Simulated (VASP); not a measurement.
# NbPtAu (P3m1) in VASP: further runs

One crystal, NbPtAu, is run at these levels: PBE; tasks: single point.

Everything below comes from runs of VASP 6.6.1. Logs are shortened: lines on timing, memory, paths and dates and some standing lists are left out, and cuts for length are marked.

## 1. The cell of the first run

It takes space group P3m1 (No. 156, trigonal). Conventional cell: a = 2.929 Å, b = 2.929 Å, c = 7.071 Å, α = 90.00°, β = 90.00°, γ = 120.00°. Around Nb (site symmetry 3m) lie 3 Pt at 2.78 Å and 6 Nb at 2.93 Å and 3 Au at 2.97 Å. Pt (site symmetry 3m) has 3 Nb at 2.78 Å and 6 Pt at 2.93 Å and 3 Au at 2.96 Å as nearest neighbours. Around Au (site symmetry 3m) lie 6 Au at 2.93 Å and 3 Pt at 2.96 Å and 3 Nb at 2.97 Å.

The cell comes from a database or a generator and needn't be the stable form of this composition.

## 2. Single point, PBE (Pd replaced by Nb, lengths x 1.036, strained and moved within the space group)

The input, INCAR:

```
SYSTEM = NbPtAu
PREC = Accurate
ENCUT = 520
EDIFF = 1E-7
ISMEAR = 0
SIGMA = 0.1
LREAL = .False.
LASPH = .True.
NELM = 60
ALGO = Fast
ISIF = 2
LWAVE = .False.
LCHARG = .False.
GGA = PE
NBANDS = 24
```

The input, KPOINTS:

```
regular mesh
0
Gamma
  18 18 6
  0 0 0
```

The input, POSCAR:

```
NbPtAu
1.0
    2.9285282912      0.0000000000      0.0000000000
   -1.4642641457      2.5361798959      0.0000000000
    0.0000000000      0.0000000000      7.0714761405
Nb Pt Au
1 1 1
Direct
    0.0000000000      0.0000000000      0.3439922643
    0.6666666700      0.3333333300      0.6566399227
    0.3333333300      0.6666666700     -0.0006321870
```

Potentials or basis: VASP PAW PBE potentials, release 64 (Nb_sv, Pt, Au).

Started as:

```console
> cat potpaw_PBE.64/Nb_sv/POTCAR potpaw_PBE.64/Pt/POTCAR potpaw_PBE.64/Au/POTCAR > POTCAR
> mpirun -np 1 vasp_std > vasp.out
```

OUTCAR:

```text
SYSTEM = NbPtAu
   PREC = Accurate
   ENCUT = 520
   EDIFF = 1E-7
   ISMEAR = 0
   LREAL = .False.
   LASPH = .True.
   NELM = 60
   ISIF = 2
   GGA = PE

 ion  position               nearest neighbor table
   1  0.000  0.000  0.344-   2 2.78   2 2.78   2 2.78   3 2.97   3 2.97   3 2.97
   2  0.667  0.333  0.657-   1 2.78   1 2.78   1 2.78   3 2.96   3 2.96   3 2.96
   3  0.333  0.667  0.999-   2 2.96   2 2.96   2 2.96   1 2.97   1 2.97   1 2.97

  LATTYP: Found a hexagonal cell.
 ALAT       =     2.9285282912
 C/A-ratio  =     2.4146859574

  Lattice vectors:

 A1 = (   2.9285282912,   0.0000000000,   0.0000000000)
 A2 = (  -1.4642641457,   2.5361798959,   0.0000000000)
 A3 = (   0.0000000000,   0.0000000000,   7.0714761405)

Analysis of symmetry for initial positions (statically):
=====================================================================
 Subroutine PRICEL returns:
 Original cell was already a primitive cell.

 Routine SETGRP: Setting up the symmetry group for a
 hexagonal supercell.

 Subroutine GETGRP returns: Found  6 space group operations
 (whereof  6 operations were pure point group operations)
 out of a pool of 24 trial point group operations.

The static configuration has the point symmetry C_3v.

Analysis of symmetry for dynamics (positions and initial velocities):
=====================================================================
 Subroutine PRICEL returns:
 Original cell was already a primitive cell.

 Routine SETGRP: Setting up the symmetry group for a
 hexagonal supercell.

 Subroutine GETGRP returns: Found  6 space group operations
 (whereof  6 operations were pure point group operations)
 out of a pool of 24 trial point group operations.

The dynamic configuration has the point symmetry C_3v.

 Subroutine INISYM returns: Found  6 space group operations
 (whereof  6 operations are pure point group operations),
 and found     1 'primitive' translations

----------------------------------------------------------------------------------------

                                     Primitive cell

  volume of cell :      52.5218

  direct lattice vectors                    reciprocal lattice vectors
     2.928528291  0.000000000  0.000000000     0.341468444  0.197146898  0.000000000
    -1.464264146  2.536179896  0.000000000     0.000000000  0.394293797  0.000000000
     0.000000000  0.000000000  7.071476140     0.000000000  0.000000000  0.141413190

  length of vectors
     2.928528291  2.928528291  7.071476140     0.394293797  0.394293797  0.141413190

  position of ions in fractional coordinates (direct lattice)
     0.000000000  0.000000000  0.343992264
     0.666666670  0.333333330  0.656639923
     0.333333330  0.666666670  0.999367813

  ion indices of the primitive-cell ions
   primitive index   ion index
                 1           1
                 2           2
                 3           3

----------------------------------------------------------------------------------------

 KPOINTS: regular mesh

Automatic generation of k-mesh.
 Grid dimensions read from file:
 generate k-points for:   18   18    6

 Generating k-lattice:

  Cartesian coordinates                     Fractional coordinates (reciprocal lattice)
     0.018970469  0.010952605  0.000000000     0.055555556  0.000000000  0.000000000
     0.000000000  0.021905211  0.000000000     0.000000000  0.055555556  0.000000000
     0.000000000  0.000000000  0.023568865     0.000000000  0.000000000  0.166666667

  Length of vectors
     0.021905211  0.021905211  0.023568865

  Shift w.r.t. Gamma in fractional coordinates (k-lattice)
     0.000000000  0.000000000  0.000000000

 Subroutine IBZKPT returns following result:
 ===========================================

 Found    202 irreducible k-points:

 Following reciprocal coordinates:
            Coordinates               Weight
  0.000000  0.000000  0.000000      1.000000
  0.055556  0.000000  0.000000      6.000000
  0.111111  0.000000  0.000000      6.000000
  0.166667  0.000000  0.000000      6.000000
  0.222222  0.000000  0.000000      6.000000
  0.277778  0.000000  0.000000      6.000000
[... 16 lines left out ...]
  0.333333  0.111111  0.000000     12.000000
  0.388889  0.111111  0.000000     12.000000
 [... further k-points ...]
   k-points           NKPTS =    202   k-points in BZ     NKDIM =    202   number of bands    NBANDS=     24
   number of dos      NEDOS =    301   number of ions     NIONS =      3
   total plane-waves  NPLWV =  31104
   dimension x,y,z NGX =    24 NGY =   24 NGZ =   54
   dimension x,y,z NGXF=    48 NGYF=   48 NGZF=  108
   ions per type =               1   1   1
   NGX,Y,Z   is equivalent  to a cutoff of  13.62, 13.62, 12.70 a.u.
   NGXF,Y,Z  is equivalent  to a cutoff of  27.25, 27.25, 25.39 a.u.
 SYSTEM =  NbPtAu
   PREC   = accura    normal or accurate (medium, high low for compatibility)
   ISTART =      0    job   : 0-new  1-cont  2-samecut
   ICHARG =      2    charge: 1-file 2-atom 10-const
   ISPIN  =      1    spin polarized calculation?
   LNONCOLLINEAR =      F non collinear calculations
   LSORBIT =      F    spin-orbit coupling
   LASPH  =      T    aspherical Exc in radial PAW
   ENCUT  =  520.0 eV  38.22 Ry    6.18 a.u.   5.45  5.45 13.15*2*pi/ulx,y,z
   NELM   =     60;   NELMIN=  2; NELMDL= -5     # of ELM steps
   EDIFF  = 0.1E-06   stopping-criterion for ELM
   LREAL  =      F    real-space projection
   EDIFFG = 0.1E-05   stopping-criterion for IOM
   NSW    =      0    number of steps for IOM
   IBRION =     -1    ionic relax: 0-MD 1-quasi-New 2-CG
   NFREE  =      0    steps in history (QN), initial steepest desc. (CG)
   ISIF   =      2    stress and relaxation
   ISYM   =      2    0-nonsym 1-usesym 2-fastsym
   POTIM  = 0.5000    time-step for ionic-motion
   TEBEG  =    0.0;   TEEND  =   0.0 temperature during run
   PSTRESS=    0.0 pullay stress
   NELECT =      34.0000    total number of electrons
   NUPDOWN=      -1.0000    fix difference up-down
   EMIN   =  10.00;   EMAX   =-10.00  energy-range for DOS
   EFERMI =   0.00;   METHOD = LEGACY
   ISMEAR =     0;   SIGMA  =   0.10  broadening in eV -4-tet -1-fermi 0-gaus
   EFERMI_NEDOS =   21; number of points for ismear=-14 and -15
   IALGO  =     68    algorithm
   IMIX   =      4    mixing-type and parameters
     AMIX     =   0.40;   BMIX     =  1.00
     AMIX_MAG =   1.60;   BMIX_MAG =  1.00
  volume/ion in A,a.u.               =      17.51       118.14
  Fermi-wavevector in a.u.,A,eV,Ry     =   1.416189  2.676210 27.287734  2.005592
  Thomas-Fermi vector in A             =   2.537550
   LORBIT       =      0    0 simple, 1 ext, 2 COOP (PROOUT), +10 PAW based schemes
   GGA     = PE    functional components
   LHFCALC =     F    Hartree Fock is set to
   AEXX    =    0.0000 exact exchange contribution
   IVDW    =     0    specifies the selected vdW correction
   LEPSILON=     F    determine dielectric tensor
   LRPA    =     F    only Hartree local field effects (RPA)
 non-spin polarized calculation
 RMM-DIIS sequential band-by-band and
 Gauss-broadening in eV      SIGMA  =   0.10
  energy-cutoff  :      520.00
  volume of cell :       52.52
 maximum number of plane-waves:      1448
 NGX is ok and might be reduce to    24
   NGX = 11   NGY = 11   NGZ = 27

 number of electron      34.0000001 magnetization

 Free energy of the ion-electron system (eV)
  ---------------------------------------------------
  ext. energy  EPLUGINS =         0.00000000
  ---------------------------------------------------
  free energy    TOTEN  =       -20.13269846 eV

  energy without entropy =      -20.12528719  energy(sigma->0) =      -20.12899283

 E-fermi :  10.1664     XC(G=0): -12.6015

 val. band max:       10.1557644580   @ k =   0.2222   0.2222   0.0000
 cond. band min:      10.1721744977   @ k =   0.2222   0.0000   0.3333
 fundamental gap:      0.0164100397
 Fermi energy:        10.1664012550

 k-point     1 :       0.0000    0.0000    0.0000
  band No.  band energies     occupation
      1     -44.9096      2.00000
      2     -21.0997      2.00000
      3     -20.3244      2.00000
      4     -20.3244      2.00000
      5       1.3110      2.00000
      6       3.2731      2.00000
[... 16 lines left out ...]
     23      18.7005      0.00000
     24      22.3967      0.00000

 k-point     2 :       0.0556    0.0000    0.0000
  band No.  band energies     occupation
      1     -44.9049      2.00000
      2     -21.0947      2.00000
      3     -20.3584      2.00000
      4     -20.3320      2.00000
      5       1.4073      2.00000
      6       3.3593      2.00000
[... 16 lines left out ...]
     23      18.8189      0.00000
     24      21.8277      0.00000

 k-point     3 :       0.1111    0.0000    0.0000
  band No.  band energies     occupation
      1     -44.8914      2.00000
      2     -21.0800      2.00000
      3     -20.4554      2.00000
      4     -20.3539      2.00000
      5       1.6894      2.00000
      6       3.6044      2.00000
[... 16 lines left out ...]
     23      19.1434      0.00000
     24      21.7554      0.00000

 k-point     4 :       0.1667    0.0000    0.0000
  band No.  band energies     occupation
      1     -44.8707      2.00000
      2     -21.0575      2.00000
      3     -20.6019      2.00000
      4     -20.3873      2.00000
      5       2.1344      2.00000
      6       3.9549      2.00000
[... 16 lines left out ...]
     23      19.5842      0.00000
     24      21.6024      0.00000

 k-point     5 :       0.2222    0.0000    0.0000
  band No.  band energies     occupation
      1     -44.8452      2.00000
      2     -21.0298      2.00000
      3     -20.7782      2.00000
      4     -20.4279      2.00000
      5       2.6915      2.00000
      6       4.2641      2.00000
[... 451 lines left out ...]
 k-point    22 :       0.2778    0.1111    0.0000
  band No.  band energies     occupation
      1     -44.7851      2.00000
      2     -21.1261      2.00000
      3     -20.9646      2.00000
      4     -20.5757      2.00000
      5       3.9186      2.00000
      6       4.4624      2.00000
[... 16 lines left out ...]
     23      17.3696      0.00000
     24      19.6791      0.00000

 k-point    23 :       0.3333    0.1111    0.0000
  band No.  band energies     occupation
      1     -44.7652      2.00000
      2     -21.2433      2.00000
      3     -20.9430      2.00000
      4     -20.6175      2.00000
      5       4.0327      2.00000
      6       4.2737      2.00000
[... 16 lines left out ...]
     23      15.9417      0.00000
     24      18.5822      0.00000

 k-point    24 :       0.3889    0.1111    0.0000
  band No.  band energies     occupation
      1     -44.7522      2.00000
      2     -21.3191      2.00000
      3     -20.9289      2.00000
      4     -20.6446      2.00000
      5       4.0174      2.00000
      6       4.1385      2.00000
[... 16 lines left out ...]
     23      16.0509      0.00000
     24      17.4951      0.00000

 [... further k-points ...]

------------------------ aborting loop because EDIFF is reached ----------------------------------------

  FORCE on cell =-STRESS in cart. coord.  units (eV):
  Direction    XX          YY          ZZ          XY          YZ          ZX
  --------------------------------------------------------------------------------------
  -------------------------------------------------------------------------------------
  Total       -1.5340236     -1.5340236     -1.1286535      0.0000000      0.0000000     -0.0000000
  in kB      -46.7953879    -46.7953879    -34.4295740      0.0000000      0.0000000     -0.0000000
  external PRESSURE =     -42.6734499 kB  Pullay stress =       0.0000000 kB

 VOLUME and BASIS-vectors are now :
 -----------------------------------------------------------------------------
  energy-cutoff  :      520.00
  volume of cell :       52.52
      direct lattice vectors                 reciprocal lattice vectors
     2.928528291  0.000000000  0.000000000     0.341468444  0.197146898  0.000000000
    -1.464264146  2.536179896  0.000000000     0.000000000  0.394293797  0.000000000
     0.000000000  0.000000000  7.071476140     0.000000000  0.000000000  0.141413190

 POSITION                                       TOTAL-FORCE (eV/Angst)
 -----------------------------------------------------------------------------------
      0.00000      0.00000      2.43253         0.000000     -0.000000     -0.003168
      1.46426      0.84539      4.64341        -0.000000      0.000000     -0.251156
     -0.00000      1.69079      7.06701         0.000000     -0.000000      0.254324
 -----------------------------------------------------------------------------------
    total drift:                                0.000001     -0.000001      0.001041

  FREE ENERGIE OF THE ION-ELECTRON SYSTEM (eV)
  ---------------------------------------------------
  free  energy   TOTEN  =       -20.1326984613 eV

  energy  without entropy=      -20.1252871935  energy(sigma->0) =      -20.12899283
```

It took 3.7 min on 1 thread of Intel Xeon 6975P-C (Granite Rapids), shared host; peak memory 0.4 GiB.

What came out:

```yaml
Free_energy: -20.1327 eV
Pressure: -4.3 GPa
Largest_force: 0.254 eV/Å
Band_gap_on_the_k_mesh: none (metal or under the smearing width)
```

Forces in eV/Å, atoms in the order of the input:
```
Nb   0.000  0.000 -0.003
Pt   0.000  0.000 -0.251
Au   0.000  0.000  0.254
```

Stress tensor (GPa, compression positive):
```
-4.68  0.00  0.00
 0.00 -4.68  0.00
 0.00  0.00 -3.44
```

Levels at points of the mesh, in eV from the Fermi level:
```tsv
k point	band 14	band 15	band 16	band 17	band 18	band 19	band 20	band 21
(0.00, 0.00, 0.00)	-2.90	-2.87	-1.84	-1.84	-0.86	0.56	0.56	3.00
(0.50, 0.00, 0.00)	-2.04	-1.62	-0.36	0.35	1.38	2.49	2.52	4.48
(0.00, 0.00, 0.50)	-2.89	-1.99	-1.99	-1.83	0.15	0.59	0.59	3.11
(0.50, 0.00, 0.50)	-2.01	-0.57	-0.36	-0.15	0.34	2.15	2.29	3.69
```

(Continued in part 2 of 2.)
